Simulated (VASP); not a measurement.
# SrCo2As2: input slips in a relaxation and what they do, part 2 of 2

Some relaxations of SrCo2As2 get a fault in the input on purpose. Which of them show, and how? The starting structure is a computed structure from the Materials Project. The first relaxation on each setting starts from this cell expanded by 3 % in volume.

VASP 6.6.1.

Results so far: reference 17.48 Å³ an atom.

## 5. Relaxation with a loose electronic threshold

Level of this step: PBEsol, spin-polarised from a ferromagnetic start; plane waves and PAW (Sr_sv, As, Co) (VASP).

A slip made on purpose: a loose electronic threshold. Against step 2 the input has EDIFF = 0.01 (also changed: NELM and NSW).

Input file INCAR:

```
SYSTEM = SrCo2As2
PREC = Accurate
ENCUT = 450
EDIFF = 0.01
NELM = 60
ISMEAR = 1
SIGMA = 0.15
LREAL = .FALSE.
ALGO = Normal
GGA = PS
NBANDS = 30
ISPIN = 2
MAGMOM = 0 0 0 2 2
LASPH = .TRUE.
LMAXMIX = 4
LORBIT = 11
LWAVE = .FALSE.
LCHARG = .FALSE.
KPAR = 8
IBRION = 2
NSW = 30
ISIF = 3
EDIFFG = -0.006
```

Input file POSCAR:

```
SrCo2As2
1.0
   -4.0209380957      0.0000000000      0.0000000000
    0.0000000000      4.0209380957      0.0000000000
    2.0104690478     -2.0104690478     -5.7810437309
Sr As Co
1 2 2
Direct
    0.0000000000      0.0000000000      0.0000000000
    0.3513547100      0.3513547100      0.7027094200
    0.6486452900      0.6486452900      0.2972905800
    0.2500000000      0.7500000000      0.5000000000
    0.7500000000      0.2500000000      0.5000000000
```

Input file KPOINTS:

```
Automatic mesh
0
Gamma
8 8 8
0 0 0
```

PAW data sets: Sr_sv, As and Co (PBE family, release 64).

Run with:

```console
> mpirun -np 8 vasp_std
```

The log of the run:

```text
[... set-up lines as in an earlier step ...]
 entering main loop
       N       E                     dE             d eps       ncg     rms          rms(c)
[... 4 cycles as in an earlier step ...]
DAV:   5    -0.333062052641E+02   -0.12619E-01   -0.12613E-01  8862   0.162E+00    0.263E+01
DAV:   6    -0.440419505510E+02   -0.10736E+02   -0.69073E+01  8546   0.104E+02    0.342E+01
DAV:   7    -0.304726084631E+02    0.13569E+02   -0.33412E+01  8914   0.814E+01    0.714E+00
DAV:   8    -0.307966295888E+02   -0.32402E+00   -0.36062E+00  9640   0.108E+01    0.628E+00
DAV:   9    -0.306601077322E+02    0.13652E+00   -0.46782E-01 10692   0.745E+00    0.280E+00
DAV:  10    -0.306630736667E+02   -0.29659E-02   -0.32671E-02  9624   0.112E+00
   1 F= -.30663074E+02 E0= -.30664295E+02  d E =-.306631E+02  mag=     1.1593
[... from here on, the cycles between the ionic steps are left out ...]
   2 F= -.30251323E+02 E0= -.30251547E+02  d E =0.411751E+00  mag=     1.0840
   3 F= -.30733500E+02 E0= -.30734639E+02  d E =-.704262E-01  mag=     1.0722
   5 F= -.30720395E+02 E0= -.30720833E+02  d E =-.573209E-01  mag=     1.1511
   7 F= -.30700995E+02 E0= -.30701218E+02  d E =-.379210E-01  mag=     1.1837
   9 F= -.30717267E+02 E0= -.30717685E+02  d E =-.541930E-01  mag=     1.1760
  11 F= -.30712518E+02 E0= -.30712825E+02  d E =-.494444E-01  mag=     1.1763
  13 F= -.30708863E+02 E0= -.30709249E+02  d E =0.365524E-02  mag=     1.1531
  15 F= -.30705112E+02 E0= -.30705448E+02  d E =0.740637E-02  mag=     1.1539
  17 F= -.30703396E+02 E0= -.30703698E+02  d E =0.912176E-02  mag=     1.1542
  19 F= -.30746815E+02 E0= -.30747285E+02  d E =-.434189E-01  mag=     1.0787
  21 F= -.30473724E+02 E0= -.30474495E+02  d E =0.229672E+00  mag=     0.9835
  23 F= -.30729747E+02 E0= -.30730980E+02  d E =-.263502E-01  mag=     0.9795
  25 F= -.30755970E+02 E0= -.30756897E+02  d E =-.525732E-01  mag=     1.0279
  27 F= -.30742614E+02 E0= -.30743461E+02  d E =0.133558E-01  mag=     1.0290
  29 F= -.30741610E+02 E0= -.30742429E+02  d E =0.143595E-01  mag=     1.0295
  30 F= -.30741602E+02 E0= -.30742416E+02  d E =0.143675E-01  mag=     1.0296
[...]
opt :   0.0036  next Energy=   -30.741656 (dE= 0.143E-01)
```

Elapsed: 3 min, on 8 MPI ranks of Intel Xeon 6975P-C (Granite Rapids), shared host; peak memory 3.4 GiB.

OUTCAR, selected parts (step 5):

```text
  Total        1.1921402      1.1921402      0.8999203      0.0000000     -0.0000000      0.0000000
  in kB       21.9869554     21.9869554     16.5974667      0.0000000     -0.0000000      0.0000000
  external PRESSURE =      20.1904592 kB  Pullay stress =       0.0000000 kB

 POSITION                                       TOTAL-FORCE (eV/Angst)
 -----------------------------------------------------------------------------------
     -0.00000     -0.00000     -0.00000         0.000000     -0.000000      0.000000
     -0.00000      0.00000     -4.02816        -0.000000      0.000000     -0.674520
     -1.94825      1.94825     -1.69352         0.000000     -0.000000      0.674520
     -0.00000      1.94825     -2.86084        -0.000000      0.000000     -0.000000
     -1.94825      0.00000     -2.86084         0.000000     -0.000000      0.000000
 -----------------------------------------------------------------------------------
    total drift:                               -0.000000      0.000000     -0.000000

  FREE ENERGIE OF THE ION-ELECTRON SYSTEM (eV)
  ---------------------------------------------------
  free  energy   TOTEN  =       -30.7416019982 eV

  energy  without entropy=      -30.7440433502  energy(sigma->0) =      -30.74241578

 magnetization (x)
# of ion       s       p       d       tot
------------------------------------------
    1        0.001   0.002   0.010   0.012
    2        0.001   0.003  -0.002   0.003
    3        0.001   0.003  -0.002   0.003
    4        0.009   0.001   0.479   0.489
    5        0.009   0.001   0.479   0.489
--------------------------------------------------
tot          0.022   0.009   0.965   0.996

[... 1 part as in an earlier step ...]

[... 2 further parts left out ...]
[key lines of the parts left out:]
E-fermi :   6.6588
```

The relaxation used up its 30 ionic steps (NSW) before forces and stress met EDIFFG.

## 6. Relaxation with one electron too many

A slip made on purpose: one electron too many. Against step 2 the input has NELECT = 39 (also changed: NELM).

INCAR: that of step 5 with these lines changed.

```diff
@@ -3,3 +3,3 @@
 ENCUT = 450
-EDIFF = 0.01
+EDIFF = 1E-06
 NELM = 60
@@ -20,4 +20,5 @@
 IBRION = 2
-NSW = 30
+NSW = 50
 ISIF = 3
 EDIFFG = -0.006
+NELECT = 39
```

POSCAR is that of step 5.

KPOINTS is that of step 5.

Run with:

```console
> mpirun -np 8 vasp_std
```

The log of the run:

```text
[... set-up lines as in an earlier step ...]
 entering main loop
       N       E                     dE             d eps       ncg     rms          rms(c)
DAV:   1     0.265297458980E+03    0.26530E+03   -0.15427E+04  7088   0.118E+03
DAV:   2    -0.603847628225E+01   -0.27134E+03   -0.25803E+03  7254   0.292E+02
DAV:   3    -0.253343282267E+02   -0.19296E+02   -0.18763E+02  8620   0.881E+01
DAV:   4    -0.261094094294E+02   -0.77508E+00   -0.76906E+00 11814   0.154E+01
DAV:   5    -0.261223447458E+02   -0.12935E-01   -0.12928E-01  8862   0.166E+00BRMIX: very serious problems
 the old and the new charge density differ
 old charge density:    38.00000 new   39.00000
BRMIX: very serious problems
 the old and the new charge density differ
 old charge density:    38.00000 new   39.00000
BRMIX: very serious problems
 the old and the new charge density differ
 old charge density:    38.00000 new   39.00000
BRMIX: very serious problems
 the old and the new charge density differ
 old charge density:    38.00000 new   39.00000
BRMIX: very serious problems
 the old and the new charge density differ
[...]
[... from here on, the cycles between the ionic steps are left out ...]
   2 F= -.24599017E+02 E0= -.24595865E+02  d E =-.935594E-01  mag=     0.0002
   4 F= -.24726175E+02 E0= -.24723501E+02  d E =-.220717E+00  mag=    -0.0001
   7 F= -.24835543E+02 E0= -.24834113E+02  d E =-.109228E+00  mag=    -0.0000
  10 F= -.24840085E+02 E0= -.24838388E+02  d E =-.362082E-02  mag=    -0.0000
  13 F= -.24845292E+02 E0= -.24842665E+02  d E =-.882783E-02  mag=    -0.0000
  16 F= -.24848511E+02 E0= -.24845747E+02  d E =-.321951E-02  mag=    -0.0005
  19 F= -.24848776E+02 E0= -.24846013E+02  d E =-.270416E-03  mag=    -0.0001
  22 F= -.24849146E+02 E0= -.24846413E+02  d E =-.187541E-03  mag=    -0.0001
  25 F= -.24849161E+02 E0= -.24846418E+02  d E =-.202497E-03  mag=    -0.0015
  28 F= -.24849149E+02 E0= -.24846402E+02  d E =0.142114E-04  mag=    -0.0000
  31 F= -.24849166E+02 E0= -.24846425E+02  d E =-.339848E-05  mag=    -0.0006
  34 F= -.24849175E+02 E0= -.24846437E+02  d E =-.857170E-05  mag=    -0.0002
  37 F= -.24849242E+02 E0= -.24846598E+02  d E =-.758813E-04  mag=    -0.0010
[...]
hard stop encountered!  aborting job ...
[...]
soft stop encountered!  aborting job ...
  38 F= -.24849422E+02 E0= -.24846805E+02  d E =-.785091E-02  mag=    -0.0032
 deleting file STOPCAR
```

Run time: 6.7 min. Hardware: 8 MPI ranks; peak memory 3.3 GiB.

The run was stopped at its time limit, after 38 ionic steps.

## 7. Relaxation with spin polarisation switched off

A slip made on purpose: spin polarisation switched off. Against step 2 the input has no ISPIN and no MAGMOM (also changed: NBANDS and LMAXMIX). This run starts from the cell of an earlier relaxation, which isn't shown; the restart sets up the plane waves anew.

Input file INCAR:

```
SYSTEM = SrCo2As2
PREC = Accurate
ENCUT = 450
EDIFF = 1E-06
NELM = 100
ISMEAR = 1
SIGMA = 0.15
LREAL = .FALSE.
ALGO = Normal
GGA = PS
NBANDS = 25
LASPH = .TRUE.
LORBIT = 11
LWAVE = .FALSE.
LCHARG = .FALSE.
KPAR = 8
IBRION = 2
NSW = 50
ISIF = 3
EDIFFG = -0.006
```

Input file POSCAR:

```
SrCo2As2
1.0
   -3.8151591500      0.0000000000      0.0000000000
    0.0000000000      3.8151591500      0.0000000000
    1.9075795750     -1.9075795750     -5.9901792750
Sr As Co
1 2 2
Direct
    0.0000000000      0.0000000000      0.0000000000
    0.3574394944      0.3574394944      0.7148789889
    0.6425605056      0.6425605056      0.2851210111
    0.2500000000      0.7500000000      0.5000000000
    0.7500000000      0.2500000000      0.5000000000
```

KPOINTS is that of step 6.

Run with:

```console
> mpirun -np 8 vasp_std
```

The log of the run:

```text
[... set-up lines as in an earlier step ...]
 entering main loop
       N       E                     dE             d eps       ncg     rms          rms(c)
DAV:   1     0.262574749223E+03    0.26257E+03   -0.15696E+04  2950   0.141E+03
DAV:   2    -0.115417877747E+02   -0.27412E+03   -0.26593E+03  2959   0.333E+02
DAV:   3    -0.331784988113E+02   -0.21637E+02   -0.21082E+02  3761   0.105E+02
DAV:   4    -0.340796634077E+02   -0.90116E+00   -0.89738E+00  4785   0.196E+01
[...]
DAV:  14    -0.307402846166E+02    0.26147E-05   -0.49416E-05  4257   0.549E-02    0.216E-02
DAV:  15    -0.307402794163E+02    0.52004E-05   -0.10477E-05  3768   0.221E-02    0.751E-03
DAV:  16    -0.307402789361E+02    0.48017E-06   -0.27217E-06  3493   0.834E-03
   1 F= -.30740279E+02 E0= -.30737323E+02  d E =-.307403E+02
[... from here on, the cycles between the ionic steps are left out ...]
   2 F= -.30740292E+02 E0= -.30737396E+02  d E =-.128608E-04
   3 F= -.30740326E+02 E0= -.30737402E+02  d E =-.468718E-04
   4 F= -.30740325E+02 E0= -.30737406E+02  d E =-.463684E-04
   5 F= -.30740315E+02 E0= -.30737417E+02  d E =-.364156E-04
   6 F= -.30740305E+02 E0= -.30737408E+02  d E =-.263598E-04
   7 F= -.30740310E+02 E0= -.30737402E+02  d E =-.314240E-04
   8 F= -.30740314E+02 E0= -.30737403E+02  d E =-.355214E-04
   9 F= -.30740288E+02 E0= -.30737443E+02  d E =0.267736E-04
  10 F= -.30740338E+02 E0= -.30737462E+02  d E =-.237385E-04
  11 F= -.30740334E+02 E0= -.30737447E+02  d E =-.198999E-04
  12 F= -.30740350E+02 E0= -.30737523E+02  d E =-.153910E-04
 trial-energy change:   -0.000015  1 .order   -0.000018   -0.000023   -0.000013
 step:   1.9307(harm=  1.9307)  dis= 0.00136  next Energy=   -30.740362 (dE=-0.273E-04)
 reached required accuracy - stopping structural energy minimisation
```

Elapsed: 52 s, on 8 MPI ranks; peak memory 2.4 GiB.

OUTCAR, selected parts (step 7):

```text
  Total       -0.0148125     -0.0148125      0.0218689      0.0000000      0.0000000      0.0000000
  in kB       -0.2725832     -0.2725832      0.4024379      0.0000000      0.0000000      0.0000000
  external PRESSURE =      -0.0475762 kB  Pullay stress =       0.0000000 kB

 POSITION                                       TOTAL-FORCE (eV/Angst)
 -----------------------------------------------------------------------------------
     -0.00000      0.00000     -0.00000         0.000000      0.000000      0.000000
      0.00000     -0.00000     -4.28334         0.000000     -0.000000     -0.003986
     -1.90613      1.90613     -1.70731        -0.000000      0.000000      0.003986
      0.00000      1.90613     -2.99533        -0.000000      0.000000      0.000000
     -1.90613      0.00000     -2.99533         0.000000     -0.000000      0.000000
 -----------------------------------------------------------------------------------
    total drift:                               -0.000000      0.000000     -0.000000

  FREE ENERGIE OF THE ION-ELECTRON SYSTEM (eV)
  ---------------------------------------------------
  free  energy   TOTEN  =       -30.7403497483 eV

  energy  without entropy=      -30.7318696197  energy(sigma->0) =      -30.73752304

[... 1 part as in an earlier step ...]

[... 3 further parts left out ...]
[key lines of the parts left out:]
E-fermi :   6.6247
```

With spin polarisation switched off the cell ends at 17.413 Å³ an atom, -0.36 % from the reference, a by -2.5 % and c by +4.9 %.

## 8. Comparison

```
                           run            ended  volume (Å³/atom)  change (%)  pressure left (GPa)  core minutes
                     reference        converged            17.476           -                 0.04          42.1
       a smearing far too wide  cut off by time                 -           -                    -          54.0
      too few electronic steps  stopped by VASP                 -           -                    -          1.79
  a loose electronic threshold    not converged                 -           -                    -          24.1
         one electron too many  cut off by time                 -           -                    -          53.7
spin polarisation switched off        converged            17.413       -0.36                  0.0          23.1
```

Core minutes are wall time times ranks, summed over the relaxations behind a row (those for a bulk modulus apart), on shared hosts.

## 9. What came out

| Item | Value |
| --- | --- |
| volume of the reference | 17.48 Å³/atom |
| volume against the reference, spin polarisation switched off | -0.36 % |
| run with a smearing far too wide | cut off by time |
| run with too few electronic steps | stopped by VASP |
| run with a loose electronic threshold | not converged |
| run with one electron too many | cut off by time |

VASP stopped by itself in the run with too few electronic steps. The run with a loose electronic threshold didn't converge. The runs with a smearing far too wide and one electron too many were cut off by time, so they give no result to compare. The log of the run with one electron too many holds a warning on the charge density. Finished, but with signs in the output that stand out against the reference: spin polarisation switched off, with the volume changed by -0.4 %, a by -2.5 % and c by +4.9 % (signs: no moments, where the reference has up to 0.48 μB). The reference was restarted once and some of the runs with a slip weren't, so their cells may not have settled fully. Further runs on this material are not shown.

[Lines on the potential files, build, host, timing and source positions are cut from VASP's logs without a mark.]

[Logs are printed without paths, hosts, clocks, repeated set-up lines and the standing remarks that a program may print on its own settings, such as how far it seeks lower states.]

[Hosts, paths, dates, database ids (printed as entryN), source tags and the programs' standing remarks are cut or masked in the printed files.]
